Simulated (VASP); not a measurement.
## Band gap of MgTe: mesh and cell

How far does the LDA gap of MgTe depend on mesh and cell? The starting structure is a computed structure from the Materials Project. Cell and atoms stay as given unless a step says otherwise.

Calculated with VASP 6.6.1; Kohn-Sham DFT with plane waves and PAW; LDA.

### Step 1. Starting point

Symmetry: F-43m, No. 216, cubic system. Conventional cell: a = 6.464 Å, b = 6.464 Å, c = 6.464 Å, α = 90.00°, β = 90.00°, γ = 90.00°. Te has 4 Mg at 2.80 Å nearest. Nearest to Mg lie 4 Te at 2.80 Å. Farther neighbours and most contacts between anions are not listed.

Structure file:

```xyz
2
Lattice="0.0000 3.2320 3.2320 3.2320 0.0000 3.2320 3.2320 3.2320 0.0000" Properties=species:S:1:pos:R:3 pbc="T T T"
Te    1.6160    1.6160    1.6160
Mg    0.0000    0.0000    0.0000
```

### Step 2. Reference bands

File INCAR:

```
SYSTEM = MgTe
PREC = Accurate
ENCUT = 350
EDIFF = 1E-06
NELM = 100
ISMEAR = 0
SIGMA = 0.03
LREAL = .FALSE.
ALGO = Normal
GGA = CA
NBANDS = 16
LORBIT = 11
LWAVE = .FALSE.
LCHARG = .FALSE.
KPAR = 4
LASPH = .TRUE.
```

File POSCAR:

```
MgTe
1.0
    0.0000000000      3.2319988239      3.2319988239
    3.2319988239      0.0000000000      3.2319988239
    3.2319988239      3.2319988239      0.0000000000
Te Mg
1 1
Direct
    0.2500000000      0.2500000000      0.2500000000
    0.0000000000      0.0000000000      0.0000000000
```

File KPOINTS:

```
Automatic mesh
0
Gamma
6 6 6
0 0 0
```

File KPOINTS_OPT:

```
Line mode
10
Line-mode
Reciprocal
  0.00000000   0.00000000   0.00000000 GAMMA
  0.50000000   0.00000000   0.50000000 X

  0.50000000   0.00000000   0.50000000 X
  0.50000000   0.25000000   0.75000000 W

  0.50000000   0.25000000   0.75000000 W
  0.37500000   0.37500000   0.75000000 K

  0.37500000   0.37500000   0.75000000 K
  0.00000000   0.00000000   0.00000000 GAMMA

  0.00000000   0.00000000   0.00000000 GAMMA
  0.50000000   0.50000000   0.50000000 L

  0.50000000   0.50000000   0.50000000 L
  0.62500000   0.25000000   0.62500000 U

  0.62500000   0.25000000   0.62500000 U
  0.50000000   0.25000000   0.75000000 W

  0.50000000   0.25000000   0.75000000 W
  0.50000000   0.50000000   0.50000000 L

  0.50000000   0.50000000   0.50000000 L
  0.37500000   0.37500000   0.75000000 K

  0.62500000   0.25000000   0.62500000 U
  0.50000000   0.00000000   0.50000000 X
```

PAW data sets: Te and Mg (LDA family, release 64).

Command:

```console
> mpirun -np 4 vasp_std
```

Log:

```text
[banner, memory and clock lines left out]
running    4 mpi-ranks, on    1 nodes
 distrk:  each k-point on    1 cores,    4 groups
 distr:  one band on    1 cores,    1 groups

 POSCAR found type information on POSCAR TeMg
 POSCAR found :  2 types and       2 ions
 LDA part: xc-table for (Slater(with rela. corr.)+CA(PZ))
 , standard interpolation
 POSCAR, INCAR and KPOINTS ok, starting setup
 FFT: planning ... GRIDC
 FFT: planning ... GRID_SOFT
 FFT: planning ... GRID
 WAVECAR not read
 entering main loop
       N       E                     dE             d eps       ncg     rms          rms(c)
DAV:   1     0.160172036235E+02    0.16017E+02   -0.21911E+03   520   0.264E+02
DAV:   2    -0.643628230416E+01   -0.22453E+02   -0.21604E+02   680   0.588E+01
DAV:   3    -0.751846265435E+01   -0.10822E+01   -0.10809E+01   656   0.132E+01
DAV:   4    -0.753583811761E+01   -0.17375E-01   -0.17375E-01   768   0.188E+00
DAV:   5    -0.753590887651E+01   -0.70759E-04   -0.70756E-04   664   0.982E-02    0.289E+00
DAV:   6    -0.733010356337E+01    0.20581E+00   -0.29045E-01   592   0.134E+00    0.185E+00
DAV:   7    -0.729006375000E+01    0.40040E-01   -0.16495E-01   648   0.106E+00    0.811E-01
DAV:   8    -0.728898085054E+01    0.10829E-02   -0.85462E-03   584   0.323E-01    0.132E-01
DAV:   9    -0.728888908200E+01    0.91769E-04   -0.86283E-04   640   0.900E-02    0.703E-02
DAV:  10    -0.728888395116E+01    0.51308E-05   -0.84579E-05   640   0.295E-02    0.845E-03
DAV:  11    -0.728888416007E+01   -0.20891E-06   -0.59698E-06   680   0.850E-03
   1 F= -.72888842E+01 E0= -.72888842E+01  d E =-.233208E-16
 Start KPOINTS_OPT (optional k-point list driver)
k-point batch [1-16\100]
       N       E                     dE             ncg
DAV:   1     0.155648832165E+03   -0.21425E+04      512
DAV:   2    -0.201374213018E+03   -0.35702E+03      688
DAV:   3    -0.219374017418E+03   -0.18000E+02      624
DAV:   4    -0.219641651145E+03   -0.26763E+00      800
DAV:   5    -0.219643475953E+03   -0.18248E-02      632
DAV:   6    -0.219643519359E+03   -0.43406E-04      768
DAV:   7    -0.219643520546E+03   -0.11871E-05      600
DAV:   8    -0.219643520582E+03   -0.35910E-07      600
[...]
k-point batch [97-100\100]
       N       E                     dE             ncg
DAV:   1     0.244450579922E+04   -0.76528E+03      128
DAV:   2     0.236686939765E+04   -0.77636E+02      176
DAV:   3     0.236377541923E+04   -0.30940E+01      144
DAV:   4     0.236371657932E+04   -0.58840E-01      208
DAV:   5     0.236371602807E+04   -0.55125E-03      152
DAV:   6     0.236371600747E+04   -0.20598E-04      192
DAV:   7     0.236371600658E+04   -0.88781E-06      144
```

Elapsed: 8.8 s, on 4 MPI ranks of Intel Xeon Platinum 8488C (Sapphire Rapids), shared host; peak memory 0.56 GiB.

The logs omit lines about the potential files and the build; timing stands in the text.

Parts of OUTCAR (step 2):

```text
ion  position               nearest neighbor table
   1  0.250  0.250  0.250-   2 2.80   2 2.80   2 2.80   2 2.80
   2  0.000  0.000  0.000-   1 2.80   1 2.80   1 2.80   1 2.80

  LATTYP: Found a face centered cubic cell.
 ALAT       =     6.4639976478

 Subroutine GETGRP returns: Found 24 space group operations
 (whereof 24 operations were pure point group operations)

The static configuration has the point symmetry T_d .

 Found     16 irreducible k-points:

   k-points           NKPTS =     16   k-points in BZ     NKDIM =     16   number of bands    NBANDS=     16

   dimension x,y,z NGX =    28 NGY =   28 NGZ =   28
   dimension x,y,z NGXF=    56 NGYF=   56 NGZF=   56

   ENCUT  =  350.0 eV  25.72 Ry    5.07 a.u.   6.97  6.97  6.97*2*pi/ulx,y,z

   NELECT =       8.0000    total number of electrons

 k-points in reciprocal lattice and weights: Automatic mesh
   0.00000000  0.00000000  0.00000000       0.005
   0.16666667  0.00000000  0.00000000       0.037
   0.33333333  0.00000000  0.00000000       0.037
   0.50000000  0.00000000  0.00000000       0.019
   0.16666667  0.16666667  0.00000000       0.028
   0.33333333  0.16666667  0.00000000       0.111
   0.50000000  0.16666667  0.00000000       0.111
  -0.33333333  0.16666667  0.00000000       0.111
  -0.16666667  0.16666667  0.00000000       0.056
[...]
-0.33333333  0.33333333  0.16666667       0.111
  -0.33333333  0.50000000  0.16666667       0.056

 average (electrostatic) potential at core
       1 -91.7691       2 -39.2061

 E-fermi :   1.8732

 k-point     1 :       0.0000    0.0000    0.0000
  band No.  band energies     occupation
      1      -8.5283      2.00000
      2       1.7090      2.00000
      3       1.7090      2.00000
      4       1.7090      2.00000
      5       3.9130      0.00000
      6       7.0774      0.00000
      7       7.0774      0.00000
      8       7.0774      0.00000
      9      10.1714      0.00000
    ...

 k-point     2 :       0.1667    0.0000    0.0000
  band No.  band energies     occupation
      1      -8.3997      2.00000
      2       0.4890      2.00000
      3       1.5895      2.00000
      4       1.5895      2.00000
      5       4.8290      0.00000
      6       7.0873      0.00000
      7       7.3323      0.00000
      8       7.3323      0.00000
      9       9.6126      0.00000
    ...

 k-point     3 :       0.3333    0.0000    0.0000
  band No.  band energies     occupation
      1      -8.1100      2.00000
      2      -0.9603      2.00000
      3       1.3807      2.00000
      4       1.3807      2.00000
      5       4.9084      0.00000
      6       7.3129      0.00000
      7       7.3129      0.00000
      8       8.4171      0.00000
      9      10.2282      0.00000
    ...

  Total       -0.6798385     -0.6798385     -0.6798385     -0.0000000     -0.0000000      0.0000000
  in kB      -16.1314254    -16.1314254    -16.1314254     -0.0000000     -0.0000000      0.0000000
  external PRESSURE =     -16.1314254 kB  Pullay stress =       0.0000000 kB

  energy-cutoff  :      350.00
  volume of cell :       67.52
      direct lattice vectors                 reciprocal lattice vectors
     0.000000000  3.231998824  3.231998824    -0.154703027  0.154703027  0.154703027
     3.231998824  0.000000000  3.231998824     0.154703027 -0.154703027  0.154703027
     3.231998824  3.231998824  0.000000000     0.154703027  0.154703027 -0.154703027

 POSITION                                       TOTAL-FORCE (eV/Angst)
 -----------------------------------------------------------------------------------
      1.61600      1.61600      1.61600         0.000000      0.000000      0.000000
      0.00000      0.00000      0.00000        -0.000000     -0.000000     -0.000000
 -----------------------------------------------------------------------------------
    total drift:                                0.000000      0.000000      0.000000

  FREE ENERGIE OF THE ION-ELECTRON SYSTEM (eV)
  ---------------------------------------------------
  free  energy   TOTEN  =        -7.2888841601 eV

  energy  without entropy=       -7.2888841601  energy(sigma->0) =       -7.28888416

 total charge
# of ion       s       p       d       tot
------------------------------------------
    1        1.344   2.148   0.010   3.502
    2        0.180   0.132   0.023   0.335
--------------------------------------------------
tot          1.524   2.280   0.033   3.837

[... 3 further parts left out ...]
```

Spin-orbit coupling is off here; with elements this heavy it can split and shift levels by tenths of an eV.

The reference gap is 2.204 eV.

### Step 3. Bands with cell and atoms relaxed by LDA

Against step 2 the input has another starting structure. The cell comes from a relaxation at this level, not shown (64.53 Å³).

INCAR is that of step 2.

File POSCAR:

```
MgTe
1.0
    0.0000000000      3.1835614419      3.1835614419
    3.1835614419      0.0000000000      3.1835614419
    3.1835614419      3.1835614419      0.0000000000
Te Mg
1 1
Direct
    0.2500000000      0.2500000000      0.2500000000
    0.0000000000      0.0000000000      0.0000000000
```

KPOINTS is that of step 2.

KPOINTS_OPT is that of step 2.

Command:

```console
> mpirun -np 4 vasp_std
```

Log:

```text
[... set-up lines as in an earlier step ...]
 entering main loop
       N       E                     dE             d eps       ncg     rms          rms(c)
DAV:   1     0.159924885805E+02    0.15992E+02   -0.22776E+03   520   0.270E+02
DAV:   2    -0.644006906928E+01   -0.22433E+02   -0.21560E+02   704   0.598E+01
DAV:   3    -0.752664598140E+01   -0.10866E+01   -0.10854E+01   632   0.132E+01
DAV:   4    -0.754323414034E+01   -0.16588E-01   -0.16588E-01   784   0.185E+00
[...]
DAV:   9    -0.730446401129E+01    0.68139E-04   -0.76222E-04   672   0.868E-02    0.749E-02
DAV:  10    -0.730445519048E+01    0.88208E-05   -0.84721E-05   632   0.295E-02    0.114E-02
DAV:  11    -0.730445526137E+01   -0.70895E-07   -0.60038E-06   696   0.854E-03
   1 F= -.73044553E+01 E0= -.73044553E+01  d E =-.356560E-25
 Start KPOINTS_OPT (optional k-point list driver)
k-point batch [1-16\100]
       N       E                     dE             ncg
DAV:   1     0.181408258090E+03   -0.19388E+04      512
DAV:   2    -0.169684740948E+03   -0.35109E+03      688
DAV:   3    -0.186637560902E+03   -0.16953E+02      624
DAV:   4    -0.186885372076E+03   -0.24781E+00      800
DAV:   5    -0.186887290185E+03   -0.19181E-02      656
DAV:   6    -0.186887336133E+03   -0.45948E-04      768
DAV:   7    -0.186887337391E+03   -0.12575E-05      600
DAV:   8    -0.186887337429E+03   -0.38068E-07      568
[...]
k-point batch [97-100\100]
       N       E                     dE             ncg
DAV:   1     0.257574656623E+04   -0.75006E+03      128
DAV:   2     0.249514071089E+04   -0.80606E+02      152
DAV:   3     0.249222840599E+04   -0.29123E+01      168
DAV:   4     0.249217396069E+04   -0.54445E-01      192
DAV:   5     0.249217386698E+04   -0.93712E-04      168
DAV:   6     0.249217386513E+04   -0.18487E-05      184
DAV:   7     0.249217386511E+04   -0.21034E-07      144
```

The job ended after 8.6 s (4 MPI ranks; peak memory 0.55 GiB; 28 s of CPU time).

Parts of OUTCAR (step 3):

```text
  Total        0.0026493      0.0026493      0.0026493      0.0000000      0.0000000      0.0000000
  in kB        0.0657773      0.0657773      0.0657773      0.0000000      0.0000000      0.0000000
  external PRESSURE =       0.0657773 kB  Pullay stress =       0.0000000 kB

 POSITION                                       TOTAL-FORCE (eV/Angst)
 -----------------------------------------------------------------------------------
      1.59178      1.59178      1.59178        -0.000000     -0.000000     -0.000000
      0.00000      0.00000      0.00000         0.000000      0.000000      0.000000
 -----------------------------------------------------------------------------------
    total drift:                                0.000000      0.000000      0.000000

  FREE ENERGIE OF THE ION-ELECTRON SYSTEM (eV)
  ---------------------------------------------------
  free  energy   TOTEN  =        -7.3044552614 eV

  energy  without entropy=       -7.3044552614  energy(sigma->0) =       -7.30445526

[... 1 part as in an earlier step ...]

[... 2 further parts left out ...]
[key lines of the parts left out:]
E-fermi :   2.2552
```

With cell and atoms relaxed by LDA the gap is 2.408 eV, +0.204 eV from the reference.

### Step 4. Bands with an 8×8×8 mesh

Against step 2 the input has an 8×8×8 mesh.

INCAR is that of step 3.

File POSCAR:

```
MgTe
1.0
    0.0000000000      3.2319988239      3.2319988239
    3.2319988239      0.0000000000      3.2319988239
    3.2319988239      3.2319988239      0.0000000000
Te Mg
1 1
Direct
    0.2500000000      0.2500000000      0.2500000000
    0.0000000000      0.0000000000      0.0000000000
```

File KPOINTS:

```
Automatic mesh
0
Gamma
8 8 8
0 0 0
```

KPOINTS_OPT is that of step 3.

Command:

```console
> mpirun -np 4 vasp_std
```

Log:

```text
[... set-up lines as in an earlier step ...]
 entering main loop
       N       E                     dE             d eps       ncg     rms          rms(c)
DAV:   1     0.159624979425E+02    0.15962E+02   -0.22324E+03   928   0.267E+02
DAV:   2    -0.642699061753E+01   -0.22389E+02   -0.21511E+02  1280   0.567E+01
DAV:   3    -0.751940286277E+01   -0.10924E+01   -0.10912E+01  1168   0.133E+01
DAV:   4    -0.753671131384E+01   -0.17308E-01   -0.17308E-01  1432   0.189E+00
[...]
DAV:   9    -0.729064506574E+01    0.96708E-04   -0.87714E-04  1208   0.905E-02    0.753E-02
DAV:  10    -0.729064113471E+01    0.39310E-05   -0.80159E-05  1128   0.293E-02    0.109E-02
DAV:  11    -0.729064115029E+01   -0.15587E-07   -0.68895E-06  1280   0.874E-03
   1 F= -.72906412E+01 E0= -.72906412E+01  d E =-.957791E-17
 Start KPOINTS_OPT (optional k-point list driver)
k-point batch [1-29\100]
       N       E                     dE             ncg
DAV:   1     0.217184735269E+03   -0.51891E+04      936
DAV:   2    -0.413957527288E+03   -0.63114E+03     1224
DAV:   3    -0.442808687000E+03   -0.28851E+02     1224
DAV:   4    -0.443283607222E+03   -0.47492E+00     1360
DAV:   5    -0.443286078367E+03   -0.24711E-02     1264
DAV:   6    -0.443286144001E+03   -0.65634E-04     1336
DAV:   7    -0.443286146089E+03   -0.20883E-05     1064
DAV:   8    -0.443286146170E+03   -0.80684E-07      976
[...]
k-point batch [88-100\100]
       N       E                     dE             ncg
DAV:   1     0.323873516168E+04   -0.27201E+04      424
DAV:   2     0.296266485293E+04   -0.27607E+03      568
DAV:   3     0.295163817460E+04   -0.11027E+02      520
DAV:   4     0.295143288355E+04   -0.20529E+00      640
DAV:   5     0.295143200155E+04   -0.88200E-03      544
DAV:   6     0.295143197230E+04   -0.29249E-04      584
DAV:   7     0.295143197131E+04   -0.99165E-06      448
```

It took 9.8 s on 4 MPI ranks; peak memory 0.61 GiB.

Parts of OUTCAR (step 4):

```text
  Total       -0.6832386     -0.6832386     -0.6832386      0.0000000      0.0000000      0.0000000
  in kB      -16.2121040    -16.2121040    -16.2121040      0.0000000      0.0000000      0.0000000
  external PRESSURE =     -16.2121040 kB  Pullay stress =       0.0000000 kB

 POSITION                                       TOTAL-FORCE (eV/Angst)
 -----------------------------------------------------------------------------------
      1.61600      1.61600      1.61600        -0.000000     -0.000000     -0.000000
      0.00000      0.00000      0.00000         0.000000      0.000000      0.000000
 -----------------------------------------------------------------------------------
    total drift:                                0.000000      0.000000      0.000000

  FREE ENERGIE OF THE ION-ELECTRON SYSTEM (eV)
  ---------------------------------------------------
  free  energy   TOTEN  =        -7.2906411503 eV

  energy  without entropy=       -7.2906411503  energy(sigma->0) =       -7.29064115

[... 1 part as in an earlier step ...]

[... 2 further parts left out ...]
[key lines of the parts left out:]
E-fermi :   1.8718
```

With an 8×8×8 mesh the gap is 2.205 eV, +0.001 eV from the reference.

### Step 5. All runs side by side

| run | gap (eV) | change (eV) | core minutes |
| --- | --- | --- | --- |
| reference | 2.204 | - | 0.587 |
| cell and atoms relaxed by LDA | 2.408 | 0.204 | 0.573 |
| an 8×8×8 mesh | 2.205 | 0.001 | 0.653 |

Core minutes are wall time times ranks of the run shown, on a shared host.

### Step 6. Outcome

```yaml
reference_gap: 2.204 eV
gap_with_cell_and_atoms_relaxed_by_lda: 2.408 eV
gap_with_an_8x8x8_mesh: 2.205 eV
```

What this shows: Among the runs that read a gap along the path, the one with cell and atoms relaxed by LDA moves it most, by +0.204 eV. On finer settings it changes by +0.001 eV with an 8×8×8 mesh. The functional's own error isn't tested here. Further runs on this material are not shown.

[Lines on the potential files, build, host, timing and source positions are cut from VASP's logs without a mark.]

[Logs are printed without paths, hosts, clocks, repeated set-up lines and the standing remarks that a program may print on its own settings, such as how far it seeks lower states.]

[Hosts, paths, dates, database ids (printed as entryN), source tags and the programs' standing remarks are cut or masked in the printed files.]
